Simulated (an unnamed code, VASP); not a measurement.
# BiTeI: VASP beside the unnamed code, part 2 of 3

Wanted: the spread between two codes on one cell, functional and k mesh.

VASP 6.6.1 and the unnamed code.

So far. Step 2 (VASP: band structure, HSE06): The k-mesh is coarse for exact exchange; levels may shift by about 0.1 eV on a finer one.

## (3) the unnamed code: band structure, HSE06

Level of this step: the unnamed code beside VASP: Kohn-Sham DFT, plane waves, HSE06 (unnamed code).

The unnamed code runs on its default PAW (the set named soft_2) files.

The same cell, functional, mesh and smearing now go to the unnamed code, which takes its cutoff from its data sets.

input.yaml

```yaml
crystal:
  lattice:
    - [4.3956872641, 0.0, 0.0]
    - [-2.1978436321, 3.8067768378, 0.0]
    - [0.0, 0.0, 7.22271835]
  atoms:
    - { symbol: Bi, position: [0.0, 0.0, 0.92133509] }
    - { symbol: I, position: [0.3333333333, 0.6666666667, 0.21108586] }
    - { symbol: Te, position: [0.6666666667, 0.3333333333, 0.68687904] }
hamiltonian:
  xc: { exchange: pbe, correlation: pbe, exx: { coeff: 0.25, omega: 0.2 } }
  pseudopotentials: { kind: paw }
kpoints:
  mp_grid: { grid: [4, 4, 2] }
  band_path:
    path:
      - [0.0, 0.0, 0.0]
      - [0.44444, 0.0, 0.0]
      - [0.38889, 0.22222, 0.0]
      - [0.18519, 0.18519, 0.0]
      - [0.0, 0.0, 0.11111]
      - [0.0, 0.0, 0.5]
      - [0.44444, 0.0, 0.5]
      - [0.38889, 0.22222, 0.5]
      - [0.18519, 0.18519, 0.5]
      - [0.03704, 0.03704, 0.5]
      - [0.5, 0.0, 0.38889]
      - [0.33333, 0.33333, 0.0]
      - [0.33333, 0.33333, 0.5]
    npoints: 1
scf:
  occupations: { method: gaussian, width: 0.03 }
  n_extra_bands: 7
output:
  forces: true
  stress: true
  eigenvalues: true
  write_density: true
  write_potential: true
  elf: true
  volumetric_format: npy
```

Run with:

```
dft run input.yaml --threads 4 --pin off --max-ram 9216MiB --backend cpu --events-out ev --progress --plain --runs-dir out
```

Numbers of over 12 decimals in the logs are rounded to 6 here.

Output:

```text
Warning: output.stress: scf.convergence.dr2_threshold = 1e-7 eV (the SCF's general default) is looser than the 3e-10 eV advised for a printed stress (1e-10 eV for each atom of the cell: 3). What an SCF threshold leaves in a stress goes as its square root, and in the free energy as the threshold itself, and one threshold admits the most on a small cell: [figures from the program's tests cut] Set scf.convergence.dr2_threshold to 3e-10 eV or tighter. The threshold is an SCF's pass mark: one that does not reach it within its budget of iterations ends unconverged, or closes short of it on a stop that the run arms, and scf.convergence.dr2_threshold's page says what that costs each kind of run
Warning: output.stress: scf.exx.energy_threshold = 1e-6 eV is looser than the 3e-8 eV advised for a stress under a hybrid functional (1e-8 eV for each atom of the cell: 3). Every SCF of the exchange loop can meet its threshold on dr2 while the loop round them stops early: no threshold on dr2 bounds what that leaves in the stress. Set scf.exx.energy_threshold to 3e-8 eV or tighter. The threshold is the loop's pass mark: a loop that does not reach it within its budget of cycles ends unconverged, and scf.exx.energy_threshold's page has the law
scf.n_extra_bands = 7 over 24 filled bands (N_el = 48.0): the run solves 31 bands
Engine: dft, aarch64-unknown-linux-gnu
Pseudopotentials: kind: paw
Pseudopotential: Bi, paw, valence charge 15, recommended cutoff 420 eV (normal), Bi.paw
Pseudopotential: I, paw, valence charge 17, recommended cutoff 420 eV (normal), I.paw
Pseudopotential: Te, paw, valence charge 16, recommended cutoff 420 eV (normal), Te.paw
Functional definition: unnamed
  parameter a_1 = 0.25
  parameter omega_1 = 0.2/angstrom
  exchange = pbe_x + (-a_1)*pbe_x_sr(omega_1) + a_1*exact_x_sr(omega_1)
  correlation = pbe_c
Crystal: 3 atoms, lattice volume = 120.861 Å³
Basis set: ecut = 420 eV, 2347 PW (Γ), exchange–correlation on 60×60×100 points (8 copies of the dense FFT grid, shifted against one another)
Bands: 31, of which v1, the nominal top of the filled ones, is band 24 counted from 1 (23 counted from 0)
Symmetry: 6 space group operations
Space group: P3m1 (ITA 156), of the structure as read, at distance tolerance 4.9e-5 Å
k-points: 8 of 32 (time reversal used)
Non-local potential: Bi, projectors of the file, l = 0: 2, l = 1: 2, l = 2: 2, l = 3: 2
Non-local potential: I, projectors of the file, l = 0: 2, l = 1: 2, l = 2: 2, l = 3: 2
Non-local potential: Te, projectors of the file, l = 0: 2, l = 1: 2, l = 2: 2, l = 3: 2
PAW form: soft (Blöchl's): semilocal exchange-correlation on the pseudo side does not see the compensation charge
PAW frozen core: Bi, regenerated for the run's functional, and the local potential with it (the file was generated under x = pbe(κ = 0.804, μ = 0.219515), c = pbe(β = 0.066725))
PAW frozen core: I, regenerated for the run's functional, and the local potential with it (the file was generated under x = pbe(κ = 0.804, μ = 0.219515), c = pbe(β = 0.066725))
PAW frozen core: Te, regenerated for the run's functional, and the local potential with it (the file was generated under x = pbe(κ = 0.804, μ = 0.219515), c = pbe(β = 0.066725))
PAW one-centre angular grid: Bi, 590 points (default); XC on 64 Gauss nodes
PAW one-centre angular grid: I, 590 points (default); XC on 96 Gauss nodes
PAW one-centre angular grid: Te, 590 points (default); XC on 64 Gauss nodes
Initial density: superposition of atomic densities (neutral atoms: chi_scale 0, normalization atom), corrected by the library's trained network
Initial wavefunctions: pseudopotential atomic-orbital guess
Functional: x = pbe(κ = 0.804, μ = 0.219515), c = pbe(β = 0.066725), warm-up for x = pbe(κ = 0.804, μ = 0.219515) + 0.25 (exact − pbe) at short range (hse, ω = 0.2 Å⁻¹), c = pbe(β = 0.066725)
SCF iter   1: F=—  HF=-26890.526465 eV  |F-HF|=—  |Δ(HF+E_count)|=         —  Δρ=9.62e-4  dr2=1.26e-3  ethr=1.77e-3  ⟨swp⟩=14.6  Hψ=1163  notcnv=0
preconditioner: auto → none  [insulator: Δε(μ)=1.352 eV  Ē_g=9.960 eV  σ=0.030 eV  W_gap=1.00  n_scr=22 (ndim 8)  ℏωp=14.3 eV  f_vac=0.096  D(μ)=0.00/eV (n_scr^D=0)]
SCF iter   2: F=—  HF=-26890.528680 eV  |F-HF|=—  |Δ(HF+E_count)|=   2.22e-3  Δρ=5.90e-4  dr2=1.46e-3  ethr=2.63e-6  ⟨swp⟩=5.6  Hψ=876  notcnv=0  defer=7
SCF iter   3: F=—  HF=-26890.528605 eV  |F-HF|=—  |Δ(HF+E_count)|=   7.48e-5  Δρ=3.58e-4  dr2=2.53e-4  ethr=2.63e-6  ⟨swp⟩=3.9  Hψ=512  notcnv=0  defer=5
iter 4 solved again at ethr=4.19e-8 eV; its pass at ethr=5.27e-7 eV (dr2=2.01e-5 eV) is discarded
SCF iter   4: F=-26890.528740 eV  HF=-26890.528721 eV  |F-HF|=1.85e-5  |Δ(HF+E_count)|=   1.16e-4  Δρ=1.41e-4  dr2=2.15e-5  ethr=4.19e-8  ⟨swp⟩=3.2  Hψ=984  notcnv=0  defer=2
SCF 1 stopped early in 4 iterations: F = -26890.528740 eV  dr2 = 2.15e-5
  greatest PAW one-centre occupation: 0.999 electrons in one spin orbital (limit 2), on the I atom at site 1 (counted from 0), in its partial waves of l = 2
Initial density: handed on by an earlier stage of this run
Initial wavefunctions: those handed on with the density
Functional: x = pbe(κ = 0.804, μ = 0.219515) + 0.25 (exact − pbe) at short range (hse, ω = 0.2 Å⁻¹), c = pbe(β = 0.066725)
Exchange kernel: α = 0.2500, screened, ω = 0.2000 Å⁻¹, Wigner–Seitz truncation, v(0) = 1111.8900 eV·Å³, q-mesh 4×4×2, nearest image of the exchange supercell L = 14.45 Å, pair-density grid 20×20×32, without the augmentation charges, whose exchange is taken in its separable form by FFT convolution over the k-point mesh (sized by the pseudopotential files, 27×27×50 at the most), smooth part of the exact exchange by density-matrix convolution
Frozen-core exchange: fock
SCF iter   1: F=—  HF=-26903.344423 eV  |F-HF|=—  |Δ(HF+E_count)|=         —  Δρ=3.81e-3  dr2=3.11e-2  ethr=4.48e-7  ⟨swp⟩=11.9  Hψ=1289  notcnv=0
preconditioner: auto → none  [insulator: Δε(μ)=1.855 eV  Ē_g=11.159 eV  σ=0.030 eV  W_gap=1.00  n_scr=22 (ndim 8)  ℏωp=14.3 eV  f_vac=0.097  D(μ)=0.00/eV (n_scr^D=0)]
SCF iter   2: F=—  HF=-26903.339681 eV  |F-HF|=—  |Δ(HF+E_count)|=   4.74e-3  Δρ=1.88e-3  dr2=1.61e-2  ethr=4.48e-7  ⟨swp⟩=5.0  Hψ=1009  notcnv=0
SCF iter   3: F=—  HF=-26903.336715 eV  |F-HF|=—  |Δ(HF+E_count)|=   2.97e-3  Δρ=1.03e-3  dr2=2.46e-3  ethr=4.48e-7  ⟨swp⟩=5.0  Hψ=939  notcnv=0
SCF iter   4: F=—  HF=-26903.344284 eV  |F-HF|=—  |Δ(HF+E_count)|=   7.57e-3  Δρ=8.22e-4  dr2=1.09e-3  ethr=4.48e-7  ⟨swp⟩=4.2  Hψ=786  notcnv=0  defer=1
SCF iter   5: F=—  HF=-26903.344026 eV  |F-HF|=—  |Δ(HF+E_count)|=   2.59e-4  Δρ=1.96e-4  dr2=6.44e-5  ethr=4.48e-7  ⟨swp⟩=3.1  Hψ=574  notcnv=0
SCF iter   6: F=—  HF=-26903.344148 eV  |F-HF|=—  |Δ(HF+E_count)|=   1.22e-4  Δρ=1.35e-4  dr2=2.95e-5  ethr=1.05e-7  ⟨swp⟩=4.1  Hψ=552  notcnv=0
SCF iter   7: F=—  HF=-26903.344143 eV  |F-HF|=—  |Δ(HF+E_count)|=   4.50e-6  Δρ=4.35e-5  dr2=3.88e-6  ethr=5.91e-8  ⟨swp⟩=2.4  Hψ=458  notcnv=0
SCF iter   8: F=-26903.344143 eV  HF=-26903.344143 eV  |F-HF|=7.53e-8  |Δ(HF+E_count)|=   2.33e-7  Δρ=7.54e-6  dr2=1.18e-6  ethr=5.78e-9  ⟨swp⟩=4.1  Hψ=599  notcnv=0  defer=4
SCF 2 stopped early in 8 iterations: F = -26903.344143 eV  dr2 = 1.18e-6
  Residual-converged pass: ⟨swp⟩=4.0  Hψ=742  notcnv=0  max |occ|·‖R‖ = 4.9e-6 eV (tolerance 6.7e-6 eV)  dr2=1.19e-6  dr2_onsite=1.24e-8  max |Δocc| = 0.0e0
hybrid outer 1: dexx = +8.599e-3 eV, tail = 6.28e-5 eV
Exchange kernel: α = 0.2500, screened, ω = 0.2000 Å⁻¹, Wigner–Seitz truncation, v(0) = 1111.8900 eV·Å³, q-mesh 4×4×2, nearest image of the exchange supercell L = 14.45 Å, pair-density grid 20×20×32, without the augmentation charges, whose exchange is taken in its separable form by FFT convolution over the k-point mesh (sized by the pseudopotential files, 27×27×50 at the most), smooth part of the exact exchange by density-matrix convolution
Frozen-core exchange: fock
SCF iter   1: F=—  HF=-26903.343941 eV  |F-HF|=—  |Δ(HF+E_count)|=         —  Δρ=2.91e-5  dr2=1.63e-6  ethr=6.54e-7  ⟨swp⟩=5.8  Hψ=537  notcnv=0
preconditioner: auto → none  [insulator: Δε(μ)=1.857 eV  Ē_g=11.153 eV  σ=0.030 eV  W_gap=1.00  n_scr=22 (ndim 8)  ℏωp=14.3 eV  f_vac=0.098  D(μ)=0.00/eV (n_scr^D=0)]
SCF iter   2: F=—  HF=-26903.343941 eV  |F-HF|=—  |Δ(HF+E_count)|=   1.66e-7  Δρ=1.41e-5  dr2=2.40e-7  ethr=3.14e-9  ⟨swp⟩=4.0  Hψ=666  notcnv=0
SCF iter   3: F=—  HF=-26903.343942 eV  |F-HF|=—  |Δ(HF+E_count)|=   4.68e-7  Δρ=5.35e-6  dr2=8.10e-8  ethr=2.96e-10  ⟨swp⟩=5.1  Hψ=672  notcnv=0  defer=6
SCF iter   4: F=—  HF=-26903.343942 eV  |F-HF|=—  |Δ(HF+E_count)|=   1.67e-8  Δρ=1.11e-6  dr2=2.93e-9  ethr=1.41e-10  ⟨swp⟩=3.4  Hψ=512  notcnv=0  defer=1
SCF iter   5: F=-26903.343942 eV  HF=-26903.343942 eV  |F-HF|=1.26e-9  |Δ(HF+E_count)|=   7.58e-9  Δρ=8.17e-7  dr2=1.85e-9  ethr=3.49e-12  ⟨swp⟩=5.0  Hψ=779  notcnv=0  defer=6
SCF 3 converged in 5 iterations: F = -26903.343942 eV  dr2 = 1.85e-9
  Residual-converged pass: ⟨swp⟩=3.0  Hψ=588  notcnv=0  max |occ|·‖R‖ = 4.7e-7 eV (tolerance 5.4e-7 eV)  dr2=1.85e-9  dr2_onsite=6.94e-11  max |Δocc| = 0.0e0
hybrid outer 2: dexx = +5.360e-7 eV, tail = 1.66e-8 eV, Δε = 2.42e-3 eV (about 7.23e-5 eV left of the loop's levels), ΔF = 5.42e-3 eV/Å (tail 6.91e-4)
NSCF: frozen V_eff on 13 k-points
hybrid SCF converged: 2 outer / 13 inner (+4 warm-up), last move |dexx| = 5.36e-7 eV, tail = 1.66e-8 eV
Stability not checked: this state was not tested for a lower state beside it, because the functional holds exact exchange (a hybrid, or Hartree-Fock), whose exchange loop this test does not read (fock_operator; see scf.lower_state_search)
Free energy (F): -26903.343942 eV
Frozen-core exchange: fock
Harris-Foulkes:  -26903.343942 eV  (|F-HF|=1.26e-9)
Internal energy: -26903.343942 eV  (E = F + TS)
E sigma→0 (E₀):  -26903.343942 eV
Fermi energy:    6.672643 eV
--- Per-component energies (eV) ---
  E_band       = -915.288877
  E_kinetic    = 667.096785
  E_local      = -5333.750882  (includes V_loc(G=0)·N_el)
  E_nonlocal   = 160.040015
  E_hartree    = 2574.280761
  E_xc         = -324.207029
  E_vxc        = -301.110679  (∫ρ·V_xc dr)
  E_exx        = -130.722724  (= α·E_x^exact, valence–valence)
  E_paw        = -20102.878330  (= ΣΔE_a)
  E_vpaw       = -994.680322  (= ΣTr[D̂ρ^β])
  E_aug_tail   = -0.000613  (compensation charges beyond the density's cutoff)
  E_ewald      = -4412.816489
  E_core_change = -0.385433  (= ΣΔE_core)
  E_smearing   = -0.000000  (= −TS)
  E_closure    = 0.000000  (closes the sum)
  Σ components = -26903.343942   (vs F -26903.343942, Δ=0.00e0)
--- Forces (eV/Å), atoms counted from 1 ---
  atom   1  Bi     0.00000000    -0.00000000    -0.12232856
  atom   2  I     -0.00000000    -0.00000000    -0.10627477
  atom   3  Te     0.00000000     0.00000000     0.22886808
  max |Σ_I F_I| component: 2.65e-4 eV/Å
--- Stress (GPa, compression-positive) ---
       -0.456180       0.000000       0.000000
        0.000000      -0.456180       0.000000
        0.000000      -0.000000      -0.486979
  P = ⅓ Tr σ = -0.4664 GPa (-4.664 kbar)
--- Band table (eV; the first three rows and the last of 8) ---
  k-point 0: bands = [... 20 lower, 4.3924, 4.9752, 4.9752, 5.0588, 7.9239, 8.4746, 8.4746, 12.4452, ... 3 higher]
  k-point 1: bands = [... 20 lower, 4.3269, 5.1025, 5.1025, 5.7442, 7.6011, 8.2994, 8.2994, 12.4103, ... 3 higher]
  k-point 2: bands = [... 20 lower, 3.5350, 4.7319, 4.9978, 5.4123, 8.1693, 8.9914, 9.3695, 11.7464, ... 3 higher]
  k-point 7: bands = [... 20 lower, 2.7758, 4.3715, 4.6401, 5.3789, 8.6339, 9.4124, 9.5404, 12.3884, ... 3 higher]
```

The job ended after 47 s (4 threads of Arm Neoverse V2, shared host; peak memory 1.4 GiB).

## (4) Differences

Known differences besides the PAW data sets themselves: exact exchange at q = 0 is treated differently, which shows on coarse meshes; VASP keeps PBE cores, the unnamed code makes them for the functional; the data sets hold 48 valence electrons in the unnamed code (default PAW (the set named soft_2) files) and 28 in VASP; the cutoff is 420 eV in the unnamed code and 350 eV in VASP; VASP takes a coarser grid for exact exchange (PRECFOCK = Fast). Total energies have different zeros and are not compared.

Both answers:

```
                     quantity  unnamed  VASP  difference
gap over the path points (eV)   1.786  1.761      +0.024
```

Forces (eV/Å; atoms numbered as in POSCAR):

```
atom       unnamed x, y, z          VASP x, y, z
 Bi1  0.000, 0.000, -0.122  0.000, 0.000, -0.133
  I2  0.000, 0.000, -0.106  0.000, 0.000, -0.108
 Te3   0.000, 0.000, 0.229   0.000, 0.000, 0.240
```

Levels at points of the path, from each program's valence-band top (eV; 4 filled, then empty):

```
k (reciprocal lattice)                                 unnamed                                    VASP
     0.000 0.000 0.000  -1.42 -0.84 -0.84 -0.76 2.11 2.66 2.66  -1.42 -0.84 -0.84 -0.75 2.09 2.68 2.68
     0.444 0.000 0.000  -2.79 -2.04 -0.97 -0.63 2.35 3.36 4.47  -2.78 -2.03 -0.97 -0.63 2.35 3.38 4.49
     0.389 0.222 0.000  -3.09 -1.97 -1.88 -0.94 3.71 3.91 4.51  -3.09 -1.97 -1.87 -0.93 3.72 3.91 4.52
     0.185 0.185 0.000  -2.20 -1.76 -1.00 -0.54 3.10 3.42 3.61  -2.19 -1.77 -1.00 -0.54 3.11 3.43 3.61
     0.000 0.000 0.111  -1.43 -0.82 -0.82 -0.65 2.07 2.64 2.64  -1.43 -0.82 -0.82 -0.64 2.05 2.66 2.66
     0.000 0.000 0.500  -1.49 -0.71 -0.71 -0.07 1.79 2.48 2.48  -1.49 -0.71 -0.71 -0.08 1.76 2.50 2.50
     0.444 0.000 0.500  -2.64 -1.58 -1.28 -1.27 3.02 3.23 3.82  -2.64 -1.57 -1.28 -1.27 3.02 3.24 3.84
     0.389 0.222 0.500  -3.26 -1.27 -1.08 -0.65 2.92 3.35 3.71  -3.26 -1.27 -1.07 -0.64 2.93 3.34 3.72
     0.185 0.185 0.500  -2.50 -1.54 -1.42 -0.30 2.75 3.69 3.85  -2.49 -1.54 -1.42 -0.29 2.75 3.71 3.85
     0.037 0.037 0.500   -1.57 -1.01 -0.75 0.00 1.96 2.58 2.64   -1.56 -1.01 -0.75 0.00 1.93 2.60 2.65
```

The forces differ by 5.2 meV/Å r.m.s., which is 5.3 % of the r.m.s. force of 0.10 eV/Å (both taken over all components). Among the levels compared (up to four filled and three empty ones at each point), filled levels agree within 8 meV and empty ones within 24 meV.

[end of part 2 of 3]

[Lines on the potential files, build, host, timing and source positions are cut from VASP's logs without a mark.]

[Logs are printed without paths, hosts, clocks, repeated set-up lines and the standing remarks that a program may print on its own settings, such as how far it seeks lower states.]

[Hosts, paths, dates, database ids (printed as entryN), source tags and the programs' standing remarks are cut or masked in the printed files.]
